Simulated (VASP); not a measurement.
# BaAlGeH (P3m1) in VASP: further runs

Runs on BaAlGeH. Level: PBEsol. Tasks: single point.

All numbers are computed with VASP 6.6.1; they aren't measurements. Logs are shortened: lines on timing, memory, paths and dates and some standing lists are left out, and cuts for length are marked.

## (1) The cell of the first run

It takes space group P3m1 (No. 156, trigonal). Conventional cell: a = 4.345 Å, b = 4.345 Å, c = 5.425 Å, α = 90.00°, β = 90.00°, γ = 120.00°. Within 3.6 Å of Ba (site symmetry 3m) lie 3 H at 2.61 Å and 3 Ge at 3.52 Å and 3 Al at 3.54 Å. Within 2.4 Å of Al (site symmetry 3m) lie 1 H at 1.79 Å. Ge (site symmetry 3m) has 3 Al at 2.55 Å and 3 H at 3.37 Å and 3 Ba at 3.52 Å within 3.6 Å. H (site symmetry 3m) has 1 Al at 1.79 Å within 2.4 Å.

## (2) Single point, PBEsol (strain +0.000 along x and y, +0.040 along z)

The input, INCAR:

```
ALGO = Normal ; EDIFF = 1E-6
ENCUT = 500 ; GGA = PS
GGA_COMPAT = F ; ISIF = 2
ISMEAR = 0 ; LASPH = T
LCHARG = F ; LREAL = F
LWAVE = F ; NBANDS = 22
NELM = 120 ; PREC = Accurate
SIGMA = 0.05
```

The input, KPOINTS:

```
k-points
0
Gamma
  6 6 6
```

The input, POSCAR:

```
BaAlGeH
1.0
    4.3448392139      0.0000000000      0.0000000000
   -2.1724196070      3.7627411346      0.0000000000
    0.0000000000      0.0000000000      5.4247024000
Ba Al Ge H
1 1 1 1
Direct
    0.0000000000      0.0000000000      0.0000000000
    0.6666666667      0.3333333333      0.5395000000
    0.3333333333      0.6666666667      0.4551000000
    0.6666666667      0.3333333333      0.8703000000
```

Potentials or basis: VASP PAW PBE potentials, release 64 (Ba_sv, Al, Ge_d, H).

Started as:

```sh
> cat potpaw_PBE.64/Ba_sv/POTCAR potpaw_PBE.64/Al/POTCAR potpaw_PBE.64/Ge_d/POTCAR potpaw_PBE.64/H/POTCAR > POTCAR
> mpirun -np 1 vasp_std > vasp.out
```

OUTCAR:

```text
EDIFF = 1E-6
   ENCUT = 500
   GGA = PS
   ISIF = 2
   ISMEAR = 0
   LASPH = T
   LREAL = F
   NELM = 120
   PREC = Accurate

 ion  position               nearest neighbor table
   1  0.000  0.000  0.000-   4 2.61   4 2.61   4 2.61   3 3.52   3 3.52   3 3.52   2 3.54   2 3.54
                             2 3.54   2 3.85   2 3.85   2 3.85
   2  0.667  0.333  0.539-   4 1.79   3 2.55   3 2.55   3 2.55   1 3.54   1 3.54   1 3.54   1 3.85
                             1 3.85   1 3.85
   3  0.333  0.667  0.455-   2 2.55   2 2.55   2 2.55   1 3.52   1 3.52   1 3.52
   4  0.667  0.333  0.870-   2 1.79   1 2.61   1 2.61   1 2.61

  LATTYP: Found a hexagonal cell.
 ALAT       =     4.3448392139
 C/A-ratio  =     1.2485392745

  Lattice vectors:

 A1 = (   4.3448392139,   0.0000000000,   0.0000000000)
 A2 = (  -2.1724196070,   3.7627411346,   0.0000000000)
 A3 = (   0.0000000000,   0.0000000000,   5.4247024000)

Analysis of symmetry for initial positions (statically):
=====================================================================
 Subroutine PRICEL returns:
 Original cell was already a primitive cell.

 Routine SETGRP: Setting up the symmetry group for a
 hexagonal supercell.

 Subroutine GETGRP returns: Found  6 space group operations
 (whereof  6 operations were pure point group operations)
 out of a pool of 24 trial point group operations.

The static configuration has the point symmetry C_3v.

Analysis of symmetry for dynamics (positions and initial velocities):
=====================================================================
 Subroutine PRICEL returns:
 Original cell was already a primitive cell.

 Routine SETGRP: Setting up the symmetry group for a
 hexagonal supercell.

 Subroutine GETGRP returns: Found  6 space group operations
 (whereof  6 operations were pure point group operations)
 out of a pool of 24 trial point group operations.

The dynamic configuration has the point symmetry C_3v.

 Subroutine INISYM returns: Found  6 space group operations
 (whereof  6 operations are pure point group operations),
 and found     1 'primitive' translations

----------------------------------------------------------------------------------------

[... 92 lines left out ...]
   LSORBIT =      F    spin-orbit coupling
   LASPH  =      T    aspherical Exc in radial PAW
   ENCUT  =  500.0 eV  36.75 Ry    6.06 a.u.   7.92  7.92  9.89*2*pi/ulx,y,z
   NELM   =    120;   NELMIN=  2; NELMDL= -5     # of ELM steps
   EDIFF  = 0.1E-05   stopping-criterion for ELM
   LREAL  =      F    real-space projection
   EDIFFG = 0.1E-04   stopping-criterion for IOM
   NSW    =      0    number of steps for IOM
   IBRION =     -1    ionic relax: 0-MD 1-quasi-New 2-CG
   NFREE  =      0    steps in history (QN), initial steepest desc. (CG)
   ISIF   =      2    stress and relaxation
   ISYM   =      2    0-nonsym 1-usesym 2-fastsym
   POTIM  = 0.5000    time-step for ionic-motion
   TEBEG  =    0.0;   TEEND  =   0.0 temperature during run
   PSTRESS=    0.0 pullay stress
   NELECT =      28.0000    total number of electrons
   NUPDOWN=      -1.0000    fix difference up-down
   EMIN   =  10.00;   EMAX   =-10.00  energy-range for DOS
   EFERMI =   0.00;   METHOD = LEGACY
   ISMEAR =     0;   SIGMA  =   0.05  broadening in eV -4-tet -1-fermi 0-gaus
   EFERMI_NEDOS =   21; number of points for ismear=-14 and -15
   IALGO  =     38    algorithm
   IMIX   =      4    mixing-type and parameters
     AMIX     =   0.40;   BMIX     =  1.00
     AMIX_MAG =   1.60;   BMIX_MAG =  1.00
  volume/ion in A,a.u.               =      22.17       149.62
  Fermi-wavevector in a.u.,A,eV,Ry     =   1.114747  2.106566 16.907418  1.242660
  Thomas-Fermi vector in A             =   2.251345
   LORBIT       =      0    0 simple, 1 ext, 2 COOP (PROOUT), +10 PAW based schemes
   GGA     = PS    functional components
   LHFCALC =     F    Hartree Fock is set to
   AEXX    =    0.0000 exact exchange contribution
   IVDW    =     0    specifies the selected vdW correction
   LEPSILON=     F    determine dielectric tensor
   LRPA    =     F    only Hartree local field effects (RPA)
 non-spin polarized calculation
 Gauss-broadening in eV      SIGMA  =   0.05
  energy-cutoff  :      500.00
  volume of cell :       88.69
 maximum number of plane-waves:      2277
   NGX = 15   NGY = 15   NGZ = 19

 number of electron      28.0000018 magnetization

 Free energy of the ion-electron system (eV)
  ---------------------------------------------------
  ext. energy  EPLUGINS =         0.00000000
  ---------------------------------------------------
  free energy    TOTEN  =       -16.56987295 eV

  energy without entropy =      -16.56987295  energy(sigma->0) =      -16.56987295

 E-fermi :   3.6026     XC(G=0):  -9.3798

 val. band max:        3.3604996817   @ k =   0.0000   0.0000   0.5000
 cond. band min:       4.1250976996   @ k =   0.5000  -0.0000   0.1667
 fundamental gap:      0.7645980179
 Fermi energy:         3.6026003222

 k-point     1 :       0.0000    0.0000    0.0000
  band No.  band energies     occupation
      1     -24.1288      2.00000
      2     -19.9555      2.00000
      3     -19.9555      2.00000
      4     -19.9259      2.00000
      5     -19.9250      2.00000
      6     -19.9250      2.00000
[... 589 lines left out ...]
     21       9.1820      0.00000
     22      10.3844      0.00000

 [... further k-points ...]

------------------------ aborting loop because EDIFF is reached ----------------------------------------

  FORCE on cell =-STRESS in cart. coord.  units (eV):
  Direction    XX          YY          ZZ          XY          YZ          ZX
  --------------------------------------------------------------------------------------
  -------------------------------------------------------------------------------------
  Total       -0.7935975     -0.7935975     -2.1856107      0.0000000      0.0000000      0.0000000
  in kB      -14.3369542    -14.3369542    -39.4847531      0.0000000      0.0000000      0.0000000
  external PRESSURE =     -22.7195538 kB  Pullay stress =       0.0000000 kB

 VOLUME and BASIS-vectors are now :
 -----------------------------------------------------------------------------
  energy-cutoff  :      500.00
  volume of cell :       88.69
      direct lattice vectors                 reciprocal lattice vectors
     4.344839214  0.000000000  0.000000000     0.230158114  0.132881849  0.000000000
    -2.172419607  3.762741135  0.000000000     0.000000000  0.265763698  0.000000000
     0.000000000  0.000000000  5.424702400     0.000000000  0.000000000  0.184341910

 POSITION                                       TOTAL-FORCE (eV/Angst)
 -----------------------------------------------------------------------------------
      0.00000      0.00000      0.00000         0.000000     -0.000000      0.000726
      2.17242      1.25425      2.92663         0.000000     -0.000000      0.159202
     -0.00000      2.50849      2.46878        -0.000000      0.000000     -0.016544
      2.17242      1.25425      4.72112         0.000000     -0.000000     -0.143385
 -----------------------------------------------------------------------------------
    total drift:                                0.000001     -0.000001      0.001039

  FREE ENERGIE OF THE ION-ELECTRON SYSTEM (eV)
  ---------------------------------------------------
  free  energy   TOTEN  =       -16.5698729538 eV

  energy  without entropy=      -16.5698729538  energy(sigma->0) =      -16.56987295
```

OSZICAR:

```text
N       E                     dE             d eps       ncg     rms          rms(c)
DAV:   1     0.204872279134E+03    0.20487E+03   -0.12757E+04  1870   0.197E+03
DAV:   2     0.944385597546E+01   -0.19543E+03   -0.18466E+03  1680   0.564E+02
DAV:   3    -0.160284431774E+02   -0.25472E+02   -0.25308E+02  1822   0.115E+02
DAV:   4    -0.170812049239E+02   -0.10528E+01   -0.10517E+01  1902   0.247E+01
DAV:   5    -0.171161468176E+02   -0.34942E-01   -0.34940E-01  2094   0.463E+00    0.544E+00
DAV:   6    -0.166829886117E+02    0.43316E+00   -0.38067E-01  1920   0.290E+00    0.311E+00
DAV:   7    -0.165690935658E+02    0.11390E+00   -0.55453E-01  1820   0.372E+00    0.654E-01
DAV:   8    -0.165698334864E+02   -0.73992E-03   -0.58835E-02  1756   0.111E+00    0.209E-01
DAV:   9    -0.165697885809E+02    0.44906E-04   -0.32847E-03  1918   0.296E-01    0.770E-02
DAV:  10    -0.165698645401E+02   -0.75959E-04   -0.43084E-04  1842   0.112E-01    0.237E-02
DAV:  11    -0.165698732557E+02   -0.87156E-05   -0.24335E-05  1916   0.272E-02    0.623E-03
DAV:  12    -0.165698729538E+02    0.30188E-06   -0.38189E-06  1658   0.141E-02
   1 F= -.16569873E+02 E0= -.16569873E+02  d E =-.171743E-13
```

stdout:

```text
POSCAR found type information on POSCAR BaAlGeH
 POSCAR found :  4 types and       4 ions
 scaLAPACK will be used
 -----------------------------------------------------------------------------
|                                                                             |
|                                                                             |
|     You enforced a specific xc type in the INCAR file but a different       |
|     I HOPE YOU KNOW WHAT YOU ARE DOING!                                     |
|                                                                             |
 -----------------------------------------------------------------------------

 LDA part: xc-table for (Slater+PW92), standard interpolation
 POSCAR, INCAR and KPOINTS ok, starting setup
 FFT: planning ... GRIDC
 FFT: planning ... GRID_SOFT
 FFT: planning ... GRID
 WAVECAR not read
 entering main loop
```

It took 81 s on 1 thread of Intel Xeon (Emerald Rapids), shared host; peak memory 0.24 GiB.

Results:

```yaml
Free_energy: -16.5699 eV
Pressure: -2.3 GPa
Largest_force: 0.159 eV/Å
Band_gap_on_the_k_mesh: 0.76 eV (least direct gap 1.21 eV)
```

Forces in eV/Å, atoms in the order of the input:
```
Ba   0.000  0.000  0.001
Al   0.000  0.000  0.159
Ge   0.000  0.000 -0.017
H    0.000  0.000 -0.143
```

Caveat: the cell differs from its parent crystal (strain +0.000 along x and y, +0.040 along z); the PAW data sets were made with another functional, which shifts forces and pressure a little; spin-orbit coupling is left out, which moves the levels of the heavy elements. A k mesh can miss the band edges.

[end of part 1 of 2]
